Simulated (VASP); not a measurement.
# Vibrations of TiS3: a test of the settings, part 2 of 3

How far do the zone-centre frequencies of TiS3 depend on the numerical settings? The starting structure is a computed structure from the Materials Project.

VASP 6.6.1.

### Step 2. Reference modes (continued)

Level of this step: LDA; plane waves and PAW (Ti_sv, S) (VASP).

Parts of OUTCAR (step 2):

```text
ion  position               nearest neighbor table
   1  0.715  0.250  0.344-   5 2.43   5 2.43   3 2.44   3 2.44   8 2.45   8 2.45   6 2.58   6 2.58

  LATTYP: Found a simple monoclinic cell.
 ALAT       =     4.8536765614
 B/A-ratio  =     0.6883182581
 C/A-ratio  =     1.7649215026
 COS(beta)  =    -0.1263043909

 Subroutine GETGRP returns: Found  4 space group operations
 (whereof  2 operations were pure point group operations)

The static configuration has the point symmetry S_2 .
 The point group associated with its full space group is C_2h.

 Found     40 irreducible k-points:

   k-points           NKPTS =     40   k-points in BZ     NKDIM =     40   number of bands    NBANDS=     38

   dimension x,y,z NGX =    36 NGY =   24 NGZ =   60
   dimension x,y,z NGXF=    72 NGYF=   48 NGZF=  120

   ENCUT  =  450.0 eV  33.07 Ry    5.75 a.u.   8.40  5.78 14.82*2*pi/ulx,y,z

   NELECT =      60.0000    total number of electrons

 k-points in reciprocal lattice and weights: Automatic mesh
   0.00000000  0.00000000  0.00000000       0.010
   0.25000000  0.00000000 -0.00000000       0.021
   0.50000000  0.00000000 -0.00000000       0.010
   0.00000000  0.16666667  0.00000000       0.021
   0.25000000  0.16666667 -0.00000000       0.042
   0.50000000  0.16666667 -0.00000000       0.021
   0.00000000  0.33333333  0.00000000       0.021
   0.25000000  0.33333333 -0.00000000       0.042
   0.50000000  0.33333333 -0.00000000       0.021
[...]
0.25000000  0.50000000  0.50000000       0.021
   0.50000000  0.50000000  0.50000000       0.010

 average (electrostatic) potential at core
       1 -74.5339       2 -74.5269       3 -85.9898       4 -85.9916       5 -85.0387
       6 -85.0328       7 -85.9805       8 -85.9683

 E-fermi :   6.5389

 k-point     1 :       0.0000    0.0000    0.0000
  band No.  band energies     occupation
    ...
     26       5.5546      2.00000
     27       5.7844      2.00000
     28       5.9445      2.00000
     29       6.4326      2.00000
     30       6.5194      1.64074
     31       6.7442      0.00000
     32       7.0230      0.00000
     33       8.7430      0.00000
     34       8.9211      0.00000
     35       9.2029      0.00000
    ...

 k-point     2 :       0.2500    0.0000   -0.0000
  band No.  band energies     occupation
    ...
     26       5.2704      2.00000
     27       5.8623      2.00000
     28       5.9827      2.00000
     29       6.0103      2.00000
     30       6.4597      1.99981
     31       6.9065      0.00000
     32       7.0980      0.00000
     33       8.0616      0.00000
     34       8.4200      0.00000
     35       8.9650      0.00000
    ...

 k-point     3 :       0.5000    0.0000   -0.0000
  band No.  band energies     occupation
    ...
     26       4.6308      2.00000
     27       5.4848      2.00000
     28       5.8894      2.00000
     29       6.1100      2.00000
     30       6.1918      2.00000
     31       6.9475      0.00000
     32       7.1750      0.00000
     33       7.2902      0.00000
     34       7.4443      0.00000
     35       8.4458      0.00000
    ...

  Total        0.0745679      0.0738291      0.1695729      0.0000000      0.0000000     -0.0590121
  in kB        0.8670159      0.8584265      1.9716597      0.0000000      0.0000000     -0.6861460
  external PRESSURE =       1.2323674 kB  Pullay stress =       0.0000000 kB

  energy-cutoff  :      450.00
  volume of cell :      137.80
      direct lattice vectors                 reciprocal lattice vectors
     4.853653437  0.000000000 -0.014982405     0.206109379  0.000000000  0.025596398
     0.000000000  3.340874196  0.000000000     0.000000000  0.299322854  0.000000000
    -1.055732488  0.000000000  8.501054083     0.000363251  0.000000000  0.117677583

 POSITION                                       TOTAL-FORCE (eV/Angst)
 -----------------------------------------------------------------------------------
      3.10914      0.83522      2.91594         0.000346      0.000000     -0.004019
      0.68878      2.50566      5.57013         0.042392      0.000000     -0.066790
      2.07233      2.50566      1.47149        -0.000124      0.000000     -0.002247
      1.72559      0.83522      7.01458         0.003880      0.000000      0.023729
      3.11560      2.50566      4.68187        -0.001379      0.000000     -0.007627
      0.68232      0.83522      3.80420         0.000200      0.000000     -0.015386
     -0.30696      0.83522      7.04574        -0.045220      0.000000      0.073473
      4.10488      2.50566      1.42533        -0.000094      0.000000     -0.001133
 -----------------------------------------------------------------------------------
    total drift:                               -0.000048      0.000000     -0.000137

  FREE ENERGIE OF THE ION-ELECTRON SYSTEM (eV)
  ---------------------------------------------------
  free  energy   TOTEN  =       -53.8959631318 eV

  energy  without entropy=      -53.8957291293  energy(sigma->0) =      -53.89584613

 Eigenvectors and eigenvalues of the dynamical matrix
 ----------------------------------------------------

   1 f  =   16.299693 THz   102.413990 2PiTHz  543.699229 cm-1    67.410083 meV
             X         Y         Z           dx          dy          dz
      3.109140  0.835219  2.915937     0.006740    0.000000    0.147294
      0.688781  2.505656  5.570135    -0.006740    0.000000   -0.147294
      2.072332  2.505656  1.471494    -0.486933   -0.000000   -0.068173
      1.725589  0.835219  7.014578     0.486933   -0.000000    0.068173
      3.115602  2.505656  4.681868     0.000720   -0.000000    0.000227
      0.682319  0.835219  3.804204    -0.000720   -0.000000   -0.000227
     -0.306963  0.835219  7.060742    -0.480839   -0.000000    0.072808
      4.104884  2.505656  1.425329     0.480839   -0.000000   -0.072808

   2 f  =   16.192314 THz   101.739311 2PiTHz  540.117463 cm-1    66.966001 meV
             X         Y         Z           dx          dy          dz
      3.109140  0.835219  2.915937    -0.001151   -0.000000   -0.136992
      0.688781  2.505656  5.570135    -0.001151    0.000000   -0.136992
      2.072332  2.505656  1.471494     0.486649    0.000000    0.049591
      1.725589  0.835219  7.014578     0.486649   -0.000000    0.049591
      3.115602  2.505656  4.681868    -0.000772   -0.000000    0.046589
      0.682319  0.835219  3.804204    -0.000772   -0.000000    0.046589
     -0.306963  0.835219  7.060742    -0.484453   -0.000000    0.071269
      4.104884  2.505656  1.425329    -0.484453    0.000000    0.071269

   3 f  =   12.157905 THz    76.390369 2PiTHz  405.544053 cm-1    50.281032 meV
             X         Y         Z           dx          dy          dz
      3.109140  0.835219  2.915937     0.009915   -0.000000    0.495700
      0.688781  2.505656  5.570135     0.009915   -0.000000    0.495700
      2.072332  2.505656  1.471494     0.096143    0.000000   -0.069399
      1.725589  0.835219  7.014578     0.096143    0.000000   -0.069399
      3.115602  2.505656  4.681868    -0.002723   -0.000000   -0.474552
      0.682319  0.835219  3.804204    -0.002723   -0.000000   -0.474552
     -0.306963  0.835219  7.060742    -0.105425    0.000000   -0.061660
      4.104884  2.505656  1.425329    -0.105425    0.000000   -0.061660

   4 f  =   10.757854 THz    67.593588 2PiTHz  358.843374 cm-1    44.490888 meV
             X         Y         Z           dx          dy          dz
      3.109140  0.835219  2.915937     0.045159    0.000000    0.465587
      0.688781  2.505656  5.570135    -0.045159    0.000000   -0.465587
      2.072332  2.505656  1.471494     0.075864   -0.000000   -0.162279
      1.725589  0.835219  7.014578    -0.075864   -0.000000    0.162279
      3.115602  2.505656  4.681868     0.041246    0.000000   -0.470235
      0.682319  0.835219  3.804204    -0.041246    0.000000    0.470235
     -0.306963  0.835219  7.060742     0.107632    0.000000    0.121215
      4.104884  2.505656  1.425329    -0.107632   -0.000000   -0.121215

   5 f  =   10.708085 THz    67.280879 2PiTHz  357.183252 cm-1    44.285059 meV
             X         Y         Z           dx          dy          dz
      3.109140  0.835219  2.915937    -0.542135    0.000000    0.000015
      0.688781  2.505656  5.570135    -0.542135   -0.000000    0.000015
      2.072332  2.505656  1.471494     0.179302   -0.000000    0.164615
      1.725589  0.835219  7.014578     0.179302    0.000000    0.164615
      3.115602  2.505656  4.681868     0.308669    0.000000   -0.020954
      0.682319  0.835219  3.804204     0.308669    0.000000   -0.020954
     -0.306963  0.835219  7.060742     0.174609    0.000000   -0.143661
      4.104884  2.505656  1.425329     0.174609   -0.000000   -0.143661

   6 f  =    9.896589 THz    62.182101 2PiTHz  330.114668 cm-1    40.928984 meV
             X         Y         Z           dx          dy          dz
      3.109140  0.835219  2.915937    -0.524251    0.000000    0.032081
      0.688781  2.505656  5.570135     0.524251    0.000000   -0.032081
      2.072332  2.505656  1.471494     0.203809   -0.000000    0.199337
      1.725589  0.835219  7.014578    -0.203809   -0.000000   -0.199337
      3.115602  2.505656  4.681868    -0.242632   -0.000000   -0.072442
      0.682319  0.835219  3.804204     0.242632   -0.000000    0.072442
     -0.306963  0.835219  7.060742    -0.203283   -0.000000    0.193434
      4.104884  2.505656  1.425329     0.203283   -0.000000   -0.193434

   7 f  =    9.126881 THz    57.345886 2PiTHz  304.439988 cm-1    37.745731 meV
             X         Y         Z           dx          dy          dz
      3.109140  0.835219  2.915937    -0.025089   -0.000000    0.334893
      0.688781  2.505656  5.570135     0.025089   -0.000000   -0.334893
      2.072332  2.505656  1.471494     0.085253    0.000000   -0.238607
      1.725589  0.835219  7.014578    -0.085253    0.000000    0.238607
      3.115602  2.505656  4.681868    -0.054633   -0.000000    0.503141
      0.682319  0.835219  3.804204     0.054633   -0.000000   -0.503141
     -0.306963  0.835219  7.060742     0.086776   -0.000000    0.243619
      4.104884  2.505656  1.425329    -0.086776    0.000000   -0.243619

   8 f  =    8.881244 THz    55.802504 2PiTHz  296.246423 cm-1    36.729859 meV
             X         Y         Z           dx          dy          dz
      3.109140  0.835219  2.915937    -0.019461    0.000000    0.263194
      0.688781  2.505656  5.570135    -0.019461    0.000000    0.263194
      2.072332  2.505656  1.471494     0.062271   -0.000000   -0.368774
      1.725589  0.835219  7.014578     0.062271   -0.000000   -0.368774
      3.115602  2.505656  4.681868     0.024558   -0.000000    0.400909
      0.682319  0.835219  3.804204     0.024558   -0.000000    0.400909
     -0.306963  0.835219  7.060742    -0.063107   -0.000000   -0.353787
      4.104884  2.505656  1.425329    -0.063107   -0.000000   -0.353787

   9 f  =    8.552971 THz    53.739899 2PiTHz  285.296391 cm-1    35.372228 meV
             X         Y         Z           dx          dy          dz
      3.109140  0.835219  2.915937    -0.120635   -0.000000    0.012755
      0.688781  2.505656  5.570135     0.120635    0.000000   -0.012755
      2.072332  2.505656  1.471494     0.145157    0.000000    0.091126
      1.725589  0.835219  7.014578    -0.145157   -0.000000   -0.091126
      3.115602  2.505656  4.681868     0.649801   -0.000000    0.046038
      0.682319  0.835219  3.804204    -0.649801    0.000000   -0.046038
     -0.306963  0.835219  7.060742    -0.140190   -0.000000    0.109072
      4.104884  2.505656  1.425329     0.140190    0.000000   -0.109072

  10 f  =    8.314166 THz    52.239446 2PiTHz  277.330729 cm-1    34.384613 meV
             X         Y         Z           dx          dy          dz
      3.109140  0.835219  2.915937     0.000000    0.528687    0.000000
      0.688781  2.505656  5.570135    -0.000000   -0.528687    0.000000
      2.072332  2.505656  1.471494     0.000000   -0.287484   -0.000000
      1.725589  0.835219  7.014578    -0.000000    0.287484    0.000000
      3.115602  2.505656  4.681868     0.000000    0.253177    0.000000
      0.682319  0.835219  3.804204    -0.000000   -0.253177    0.000000
     -0.306963  0.835219  7.060742    -0.000000    0.271559   -0.000000
      4.104884  2.505656  1.425329     0.000000   -0.271559   -0.000000

  11 f  =    8.094378 THz    50.858475 2PiTHz  269.999375 cm-1    33.475641 meV
             X         Y         Z           dx          dy          dz
      3.109140  0.835219  2.915937     0.000000    0.564486    0.000000
      0.688781  2.505656  5.570135    -0.000000    0.564486   -0.000000
      2.072332  2.505656  1.471494     0.000000   -0.310350   -0.000000
      1.725589  0.835219  7.014578     0.000000   -0.310350   -0.000000
    [... 144 further lines ...]
      0.682319  0.835219  3.804204     0.000000    0.658340    0.000000
     -0.306963  0.835219  7.060742     0.000000    0.143152    0.000000
      4.104884  2.505656  1.425329    -0.000000   -0.143152   -0.000000

 ELASTIC MODULI CONTR FROM IONIC RELAXATION (kBar)
 Direction    XX          YY          ZZ          XY          YZ          ZX
 --------------------------------------------------------------------------------
 XX       -1541.6449   -206.0757   -386.3735      0.0000     -0.0000     -1.3857
 YY        -206.0757   -350.1393   -583.3316      0.0000     -0.0000    -13.5186
 ZZ        -386.3735   -583.3316  -1174.2551      0.0000     -0.0000     12.9263
 XY           0.0000      0.0000      0.0000   -139.3523      1.4188     -0.0000
 YZ          -0.0000     -0.0000     -0.0000      1.4188   -725.3232     -0.0000
 ZX          -1.3857    -13.5186     12.9263     -0.0000     -0.0000   -526.5846
 --------------------------------------------------------------------------------

 total charge
# of ion       s       p       d       tot
------------------------------------------
    1        2.176   6.181   1.953  10.310
    2        2.176   6.181   1.953  10.310
    3        1.373   2.314   0.000   3.687
    4        1.373   2.314   0.000   3.687
    5        1.337   2.396   0.000   3.732
    6        1.337   2.396   0.000   3.732
    7        1.374   2.309   0.000   3.683
    8        1.374   2.309   0.000   3.683
--------------------------------------------------
tot         12.517  26.400   3.906  42.823

[... 3 further parts left out ...]
```

The last energy, forces, stress and levels in OUTCAR belong to the last displaced cell, not to the cell of POSCAR.

Reference: the zone-centre modes are at the top Ag (8) 543.7, Bu (6) 540.1, Bu (5) 405.5, Ag (7) 358.8 cm⁻¹, at the bottom Au (1) 88.8, Bu (1) 87.4, Ag (1) 78.5, Bg (1) -108.7 cm⁻¹, with 13 more of the listed ones between. Imaginary, given as negative numbers: Bg (1).

### Step 3. Modes with a 3×4×2 mesh

Against step 2 the input has a 3×4×2 mesh (also changed: KPAR).

The input, INCAR:

```
SYSTEM = TiS3
PREC = Accurate
ENCUT = 450
EDIFF = 1E-08
NELM = 100
ISMEAR = 0
SIGMA = 0.03
LREAL = .FALSE.
ALGO = Normal
GGA = CA
NBANDS = 38
LASPH = .TRUE.
LORBIT = 11
LWAVE = .FALSE.
LCHARG = .FALSE.
KPAR = 2
IBRION = 6
NFREE = 2
POTIM = 0.015
NSW = 1
ISIF = 2
```

The input, POSCAR:

```
TiS3
1.0
    4.8536534374      0.0000000000     -0.0149824048
    0.0000000000      3.3408741962      0.0000000000
   -1.0557324884      0.0000000000      8.5010540830
Ti S
2 6
Direct
    0.7154603349      0.2500000000      0.3442698057
    0.2845396651      0.7500000000      0.6557301943
    0.4647920525      0.7500000000      0.1739146178
    0.5352079475      0.2500000000      0.8260853822
    0.7619937542      0.7500000000      0.5520826047
    0.2380062458      0.2500000000      0.4479173953
    0.1174615433      0.2500000000      0.8307795876
    0.8825384567      0.7500000000      0.1692204124
```

The input, KPOINTS:

```
Automatic mesh
0
Gamma
3 4 2
0 0 0
```

The projector-augmented-wave data sets are Ti_sv and S (LDA family, release 64).

The run is started by

```sh
mpirun -np 8 vasp_std
```

The log of the run:

```text
[banner, memory and clock lines left out]
running    8 mpi-ranks, on    1 nodes
[...]
[... a notice as in an earlier step ...]

 LDA part: xc-table for (Slater(with rela. corr.)+CA(PZ))
 , standard interpolation
|                                                                             |
|           W    W    AA    RRRRR   N    N  II  N    N   GGGG   !!!           |
|           W    W   A  A   R    R  NN   N  II  NN   N  G    G  !!!           |
|           W    W  A    A  R    R  N N  N  II  N N  N  G       !!!           |
|           W WW W  AAAAAA  RRRRR   N  N N  II  N  N N  G  GGG   !            |
|           WW  WW  A    A  R   R   N   NN  II  N   NN  G    G                |
|           W    W  A    A  R    R  N    N  II  N    N   GGGG   !!!           |
|                                                                             |
|     The number of bands has been changed from the values supplied in        |
|     The orbitals not found in the WAVECAR file will be initialized with     |
[...]
DAV:  17    -0.538960425892E+02    0.12482E-06   -0.35269E-07  1304   0.435E-03    0.199E-03
DAV:  18    -0.538960425838E+02    0.54488E-08   -0.10297E-07  1296   0.184E-03    0.596E-04
DAV:  19    -0.538960425858E+02   -0.20100E-08   -0.84606E-09   688   0.625E-04
   1 F= -.53896043E+02 E0= -.53895500E+02  d E =-.108464E-02
[... from here on, the cycles between the ionic steps are left out ...]
   2 F= -.53894442E+02 E0= -.53893886E+02  d E =-.111282E-02
   3 F= -.53894753E+02 E0= -.53894215E+02  d E =-.107703E-02
   5 F= -.53895239E+02 E0= -.53894743E+02  d E =-.991441E-03
   7 F= -.53894296E+02 E0= -.53893606E+02  d E =-.137975E-02
   9 F= -.53897608E+02 E0= -.53897052E+02  d E =-.111281E-02
  11 F= -.53895792E+02 E0= -.53895255E+02  d E =-.107542E-02
  13 F= -.53895536E+02 E0= -.53894993E+02  d E =-.108638E-02
  15 F= -.53895361E+02 E0= -.53894870E+02  d E =-.983082E-03
  17 F= -.53895971E+02 E0= -.53895496E+02  d E =-.950365E-03
  19 F= -.53895378E+02 E0= -.53895013E+02  d E =-.729310E-03
  21 F= -.53897762E+02 E0= -.53897218E+02  d E =-.108827E-02
  23 F= -.53895822E+02 E0= -.53895283E+02  d E =-.107659E-02
  24 F= -.53895979E+02 E0= -.53895468E+02  d E =-.102179E-02
  25 F= -.53895068E+02 E0= -.53894499E+02  d E =-.113808E-02
 Finite differences progress:
  Degree of freedom:  12/ 12
  Displacement:        2/  2
  Total:              24/ 24
```

It took 1.8 min on 8 MPI ranks of AMD EPYC 9R45, shared host; peak memory 1.4 GiB; 13 min of CPU time.

OUTCAR, selected parts (step 3):

```text
  Total       -0.8112988      0.8392991      0.3670053      0.0000000      0.0000000     -0.0945998
  in kB       -9.4331399      9.7587054      4.2672474      0.0000000      0.0000000     -1.0999310
  external PRESSURE =       1.5309376 kB  Pullay stress =       0.0000000 kB

 POSITION                                       TOTAL-FORCE (eV/Angst)
 -----------------------------------------------------------------------------------
      3.10914      0.83522      2.91594        -0.010263      0.000000     -0.011839
      0.68878      2.50566      5.57013         0.051256      0.000000     -0.056996
      2.07233      2.50566      1.47149        -0.231515      0.000000     -0.005121
      1.72559      0.83522      7.01458         0.233854      0.000000      0.030388
      3.11560      2.50566      4.68187        -0.011210      0.000000     -0.051949
      0.68232      0.83522      3.80420         0.010008      0.000000      0.027769
     -0.30696      0.83522      7.04574        -0.281973      0.000000      0.099959
      4.10488      2.50566      1.42533         0.239843      0.000000     -0.032210
 -----------------------------------------------------------------------------------
    total drift:                               -0.000035      0.000000     -0.000243

  FREE ENERGIE OF THE ION-ELECTRON SYSTEM (eV)
  ---------------------------------------------------
  free  energy   TOTEN  =       -53.8950682389 eV

  energy  without entropy=      -53.8939301620  energy(sigma->0) =      -53.89449920

[... 1 part as in an earlier step ...]

[... 2 further parts left out ...]
[key lines of the parts left out:]
E-fermi :   6.5440
```

The last energy, forces and stress in OUTCAR belong to the last displaced cell, not to that of POSCAR.

With a 3×4×2 mesh the modes are at the top Ag (8) 525.6, Bu (6) 520.8 cm⁻¹, at the bottom Au (1) 45.6, Bg (1) -198.7 cm⁻¹, with 17 more of the listed ones between; the largest shift is -90.0 cm⁻¹, in Bg (1), from the reference. Imaginary, given as negative numbers: Bg (1).

[end of part 2 of 3]

[Lines on the potential files, build, host, timing and source positions are cut from VASP's logs without a mark.]

[Logs are printed without paths, hosts, clocks, repeated set-up lines and the standing remarks that a program may print on its own settings, such as how far it seeks lower states.]

[Hosts, paths, dates, database ids (printed as entryN), source tags and the programs' standing remarks are cut or masked in the printed files.]
